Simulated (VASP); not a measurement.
# RbFeCl3 (Pm-3m) in VASP: single point with PBEsol

Aim: the single point of RbFeCl3 with PBEsol.

All numbers are computed with VASP 6.6.1; they aren't measurements. Logs are shortened: lines on timing, memory, paths and dates and some standing lists are left out, and cuts for length are marked.

## 1. The cell of the first run

It takes space group Pm-3m (No. 221, cubic). Conventional cell: a = 4.930 Å, b = 4.930 Å, c = 4.930 Å, α = 90.00°, β = 90.00°, γ = 90.00°. Within 4.6 Å of Rb (site symmetry m-3m) lie 12 Cl at 3.49 Å and 8 Fe at 4.27 Å. Fe (site symmetry m-3m) has 6 Cl at 2.47 Å within 3.3 Å. Within 3.3 Å of Cl (site symmetry 4/mmm) lie 2 Fe at 2.47 Å.

## 2. Single point, PBEsol, collinear spin, ferromagnetic start

INCAR

```
SYSTEM = RbFeCl3
PREC = Accurate
ENCUT = 520
EDIFF = 1E-6
ISMEAR = -1
SIGMA = 0.1
LREAL = .FALSE.
LASPH = .TRUE.
NELM = 150
ALGO = Normal
ISIF = 2
LWAVE = .FALSE.
LCHARG = .TRUE.
ISPIN = 2
MAGMOM = 0 3.5 0 0 0
LORBIT = 11
LMAXMIX = 4
GGA = PS
LELF = .TRUE.
LVHAR = .TRUE.
NBANDS = 31
```

KPOINTS

```
Automatic mesh
0
G
  5 5 5
  0 0 0
```

POSCAR

```
RbFeCl3
1.0
    4.9301220000      0.0000000000      0.0000000000
    0.0000000000      4.9301220000      0.0000000000
    0.0000000000      0.0000000000      4.9301220000
Rb Fe Cl
1 1 3
Direct
    0.5000000000      0.5000000000      0.5000000000
    0.0000000000      0.0000000000      0.0000000000
    0.5000000000      0.0000000000      0.0000000000
    0.0000000000      0.5000000000      0.0000000000
    0.0000000000      0.0000000000      0.5000000000
```

Potentials or basis: VASP PAW PBE potentials, release 64 (Rb_sv, Fe, Cl).

The run is started by

```sh
$ cat potpaw_PBE.64/Rb_sv/POTCAR potpaw_PBE.64/Fe/POTCAR potpaw_PBE.64/Cl/POTCAR > POTCAR
$ mpirun -np 1 vasp_std > vasp.out
```

OUTCAR:

```text
SYSTEM = RbFeCl3
   PREC = Accurate
   ENCUT = 520
   EDIFF = 1E-6
   ISMEAR = -1
   LREAL = .FALSE.
   LASPH = .TRUE.
   NELM = 150
   ISIF = 2
   ISPIN = 2
   LORBIT = 11
   GGA = PS

 ion  position               nearest neighbor table
   1  0.500  0.500  0.500-   3 3.49   4 3.49   5 3.49   3 3.49   4 3.49   3 3.49   5 3.49   3 3.49
                             4 3.49   5 3.49   4 3.49   5 3.49   2 4.27   2 4.27   2 4.27   2 4.27
   2  0.000  0.000  0.000-   3 2.47   4 2.47   5 2.47   5 2.47   4 2.47   3 2.47   1 4.27   1 4.27
                             1 4.27   1 4.27   1 4.27   1 4.27   1 4.27   1 4.27
   3  0.500  0.000  0.000-   2 2.47   2 2.47   1 3.49   1 3.49   1 3.49   1 3.49
   4  0.000  0.500  0.000-   2 2.47   2 2.47   1 3.49   1 3.49   1 3.49   1 3.49
   5  0.000  0.000  0.500-   2 2.47   2 2.47   1 3.49   1 3.49   1 3.49   1 3.49

  LATTYP: Found a simple cubic cell.
 ALAT       =     4.9301220000

  Lattice vectors:

 A1 = (   4.9301220000,   0.0000000000,   0.0000000000)
 A2 = (   0.0000000000,   4.9301220000,   0.0000000000)
 A3 = (   0.0000000000,   0.0000000000,   4.9301220000)

Analysis of symmetry for initial positions (statically):
=====================================================================
 Subroutine PRICEL returns:
 Original cell was already a primitive cell.

 Routine SETGRP: Setting up the symmetry group for a
 simple cubic supercell.

 Subroutine GETGRP returns: Found 48 space group operations
 (whereof 48 operations were pure point group operations)
 out of a pool of 48 trial point group operations.

The static configuration has the point symmetry O_h .

Analysis of symmetry for dynamics (positions and initial velocities):
=====================================================================
 Subroutine PRICEL returns:
 Original cell was already a primitive cell.

 Routine SETGRP: Setting up the symmetry group for a
 simple cubic supercell.

 Subroutine GETGRP returns: Found 48 space group operations
 (whereof 48 operations were pure point group operations)
 out of a pool of 48 trial point group operations.

The dynamic configuration has the point symmetry O_h .

Analysis of structural, dynamic, and magnetic symmetry:
=====================================================================
 Subroutine PRICEL returns:
 Original cell was already a primitive cell.

 Routine SETGRP: Setting up the symmetry group for a
 simple cubic supercell.

 Subroutine GETGRP returns: Found 48 space group operations
 (whereof 48 operations were pure point group operations)
 out of a pool of 48 trial point group operations.

The overall configuration has the point symmetry O_h .

 Subroutine INISYM returns: Found 48 space group operations
 (whereof 48 operations are pure point group operations),
 and found     1 'primitive' translations

----------------------------------------------------------------------------------------

                                     Primitive cell

  volume of cell :     119.8321

  direct lattice vectors                    reciprocal lattice vectors
     4.930122000  0.000000000  0.000000000     0.202834737  0.000000000  0.000000000
     0.000000000  4.930122000  0.000000000     0.000000000  0.202834737  0.000000000
     0.000000000  0.000000000  4.930122000     0.000000000  0.000000000  0.202834737

  length of vectors
     4.930122000  4.930122000  4.930122000     0.202834737  0.202834737  0.202834737

  position of ions in fractional coordinates (direct lattice)
     0.500000000  0.500000000  0.500000000
     0.000000000  0.000000000  0.000000000
     0.500000000  0.000000000  0.000000000
     0.000000000  0.500000000  0.000000000
     0.000000000  0.000000000  0.500000000

  ion indices of the primitive-cell ions
   primitive index   ion index
                 1           1
                 2           2
                 3           3
                 4           4
                 5           5

----------------------------------------------------------------------------------------
[... 28 lines left out ...]
  0.200000  0.000000  0.000000      6.000000
  0.400000  0.000000  0.000000      6.000000
  0.200000  0.200000  0.000000     12.000000
  0.400000  0.200000  0.000000     24.000000
  0.400000  0.400000  0.000000     12.000000
  0.200000  0.200000  0.200000      8.000000
  0.400000  0.200000  0.200000     24.000000
  0.400000  0.400000  0.200000     24.000000
  0.400000  0.400000  0.400000      8.000000
   k-points           NKPTS =     10   k-points in BZ     NKDIM =     10   number of bands    NBANDS=     31
   number of dos      NEDOS =    301   number of ions     NIONS =      5
   total plane-waves  NPLWV =  64000
   dimension x,y,z NGX =    40 NGY =   40 NGZ =   40
   dimension x,y,z NGXF=    80 NGYF=   80 NGZF=   80
   ions per type =               1   1   3
   NGX,Y,Z   is equivalent  to a cutoff of  13.49, 13.49, 13.49 a.u.
   NGXF,Y,Z  is equivalent  to a cutoff of  26.98, 26.98, 26.98 a.u.
 SYSTEM =  RbFeCl3
   PREC   = accura    normal or accurate (medium, high low for compatibility)
   ISTART =      0    job   : 0-new  1-cont  2-samecut
   ICHARG =      2    charge: 1-file 2-atom 10-const
   ISPIN  =      2    spin polarized calculation?
   LNONCOLLINEAR =      F non collinear calculations
   LSORBIT =      F    spin-orbit coupling
   LASPH  =      T    aspherical Exc in radial PAW
   ENCUT  =  520.0 eV  38.22 Ry    6.18 a.u.   9.17  9.17  9.17*2*pi/ulx,y,z
   NELM   =    150;   NELMIN=  2; NELMDL= -5     # of ELM steps
   EDIFF  = 0.1E-05   stopping-criterion for ELM
   LREAL  =      F    real-space projection
   EDIFFG = 0.1E-04   stopping-criterion for IOM
   NSW    =      0    number of steps for IOM
   IBRION =     -1    ionic relax: 0-MD 1-quasi-New 2-CG
   NFREE  =      0    steps in history (QN), initial steepest desc. (CG)
   ISIF   =      2    stress and relaxation
   ISYM   =      2    0-nonsym 1-usesym 2-fastsym
   POTIM  = 0.5000    time-step for ionic-motion
   TEBEG  =    0.0;   TEEND  =   0.0 temperature during run
   PSTRESS=    0.0 pullay stress
   NELECT =      38.0000    total number of electrons
   NUPDOWN=      -1.0000    fix difference up-down
   EMIN   =  10.00;   EMAX   =-10.00  energy-range for DOS
   EFERMI =   0.00;   METHOD = LEGACY
   ISMEAR =    -1;   SIGMA  =   0.10  broadening in eV -4-tet -1-fermi 0-gaus
   EFERMI_NEDOS =   21; number of points for ismear=-14 and -15
   IALGO  =     38    algorithm
   IMIX   =      4    mixing-type and parameters
     AMIX     =   0.40;   BMIX     =  1.00
     AMIX_MAG =   1.60;   BMIX_MAG =  1.00
  volume/ion in A,a.u.               =      23.97       161.73
  Fermi-wavevector in a.u.,A,eV,Ry     =   1.116379  2.109651 16.956972  1.246302
  Thomas-Fermi vector in A             =   2.252992
   LORBIT       =     11    0 simple, 1 ext, 2 COOP (PROOUT), +10 PAW based schemes
   GGA     = PS    functional components
   LHFCALC =     F    Hartree Fock is set to
   AEXX    =    0.0000 exact exchange contribution
   IVDW    =     0    specifies the selected vdW correction
   LEPSILON=     F    determine dielectric tensor
   LRPA    =     F    only Hartree local field effects (RPA)
 spin polarized calculation
  energy-cutoff  :      520.00
  volume of cell :      119.83
 maximum number of plane-waves:      3243
 NGX is ok and might be reduce to    40
   NGX = 19   NGY = 19   NGZ = 19

 number of electron      38.0000000 magnetization       3.9987536

 Free energy of the ion-electron system (eV)
  ---------------------------------------------------
  ext. energy  EPLUGINS =         0.00000000
  ---------------------------------------------------
  free energy    TOTEN  =       -21.86741771 eV

  energy without entropy =      -21.74733517  energy(sigma->0) =      -21.80737644

 E-fermi :   2.3952     XC(G=0):  -9.1135

 val. band max:        2.3761245966   @ k =   0.2000   0.2000   0.2000
 cond. band min:       2.5582691718   @ k =   0.4000   0.4000   0.0000
 fundamental gap:      0.1821445752
 Fermi energy:         2.3952398029

 spin component 1

 k-point     1 :       0.0000    0.0000    0.0000
  band No.  band energies     occupation
      1     -23.7567      1.00000
      2     -13.5924      1.00000
      3     -12.6909      1.00000
      4     -12.6909      1.00000
      5      -7.9103      1.00000
      6      -7.9103      1.00000
[... 329 lines left out ...]
     30      10.6091      0.00000
     31      11.4687      0.00000
 Fermi energy:         2.3952398029

 spin component 2

 k-point     1 :       0.0000    0.0000    0.0000
  band No.  band energies     occupation
      1     -23.7559      1.00000
      2     -13.4413      1.00000
      3     -12.5362      1.00000
      4     -12.5362      1.00000
      5      -7.9084      1.00000
      6      -7.9084      1.00000
[... 329 lines left out ...]
     30      10.7643      0.00000
     31      11.9515      0.00000

------------------------ aborting loop because EDIFF is reached ----------------------------------------

  FORCE on cell =-STRESS in cart. coord.  units (eV):
  Direction    XX          YY          ZZ          XY          YZ          ZX
  --------------------------------------------------------------------------------------
  -------------------------------------------------------------------------------------
  Total       -0.9565801     -0.9565801     -0.9565801      0.0000000      0.0000000      0.0000000
  in kB      -12.7896584    -12.7896584    -12.7896584      0.0000000      0.0000000      0.0000000
  external PRESSURE =     -12.7896584 kB  Pullay stress =       0.0000000 kB

 VOLUME and BASIS-vectors are now :
 -----------------------------------------------------------------------------
  energy-cutoff  :      520.00
  volume of cell :      119.83
      direct lattice vectors                 reciprocal lattice vectors
     4.930122000  0.000000000  0.000000000     0.202834737  0.000000000  0.000000000
     0.000000000  4.930122000  0.000000000     0.000000000  0.202834737  0.000000000
     0.000000000  0.000000000  4.930122000     0.000000000  0.000000000  0.202834737

 POSITION                                       TOTAL-FORCE (eV/Angst)
 -----------------------------------------------------------------------------------
      2.46506      2.46506      2.46506         0.000000      0.000000      0.000000
      0.00000      0.00000      0.00000         0.000000      0.000000      0.000000
      2.46506      0.00000      0.00000         0.000000      0.000000      0.000000
      0.00000      2.46506      0.00000         0.000000      0.000000      0.000000
      0.00000      0.00000      2.46506         0.000000      0.000000      0.000000
 -----------------------------------------------------------------------------------
    total drift:                                0.000000      0.000000     -0.000000

  FREE ENERGIE OF THE ION-ELECTRON SYSTEM (eV)
  ---------------------------------------------------
  free  energy   TOTEN  =       -21.8674177065 eV

  energy  without entropy=      -21.7473351741  energy(sigma->0) =      -21.80737644

 total charge

# of ion       s       p       d       tot
------------------------------------------
    1        1.934   5.352   0.019   7.305
    2        0.273   0.301   6.039   6.613
    3        1.583   3.518   0.000   5.102
    4        1.583   3.518   0.000   5.102
    5        1.583   3.518   0.000   5.102
--------------------------------------------------
tot          6.956  16.208   6.058  29.222

 magnetization (x)

# of ion       s       p       d       tot
------------------------------------------
    1        0.000   0.001  -0.000   0.001
    2        0.033   0.031   3.472   3.535
    3        0.009   0.085   0.000   0.094
    4        0.009   0.085   0.000   0.094
    5        0.009   0.085   0.000   0.094
--------------------------------------------------
tot          0.059   0.287   3.471   3.818
```

Wall time 2.1 min (1 thread of Oxide Virtual Turin-like, shared host); peak memory 0.27 GiB.

What came out:

- Free energy: -21.8674 eV
- Pressure: -1.3 GPa
- Band gap on the k mesh: zero (filled and empty bands overlap)
- Net moment: 4.00 μB per cell
- Site moments: Rb +0.00; Fe +3.54; Cl +0.09 μB
- Valence electrons inside the program's atomic spheres: Rb 7.30; Fe 6.61; Cl 5.10

Levels at points of the mesh, in eV from the Fermi level:
Spin up:
```csv
k point,band 19,band 20,band 21,band 22,band 23,band 24
"(0.00, 0.00, 0.00)",-2.56,-2.56,-2.56,1.65,3.65,4.63
```
Spin down:
```
           k point  band 13  band 14  band 15  band 16  band 17  band 18  band 19  band 20  band 21  band 22
(0.00, 0.00, 0.00)    -2.85    -2.43    -2.43    -2.43    -0.42    -0.42    -0.42     0.29     0.29     2.57
```

Caveat: the PAW data sets were made with another functional, which shifts forces and pressure a little; a cell with one magnetic atom can't hold antiferromagnetic order, which such compounds often take; semilocal functionals often make such compounds metallic where correlation or magnetic order opens a gap, which also shifts bond lengths. With open d or f shells a metallic result of PBEsol can be an artefact of self-interaction; +U or a hybrid may open a gap.

The gap in the log of VASP goes by the Fermi energy; the results here count the filled bands.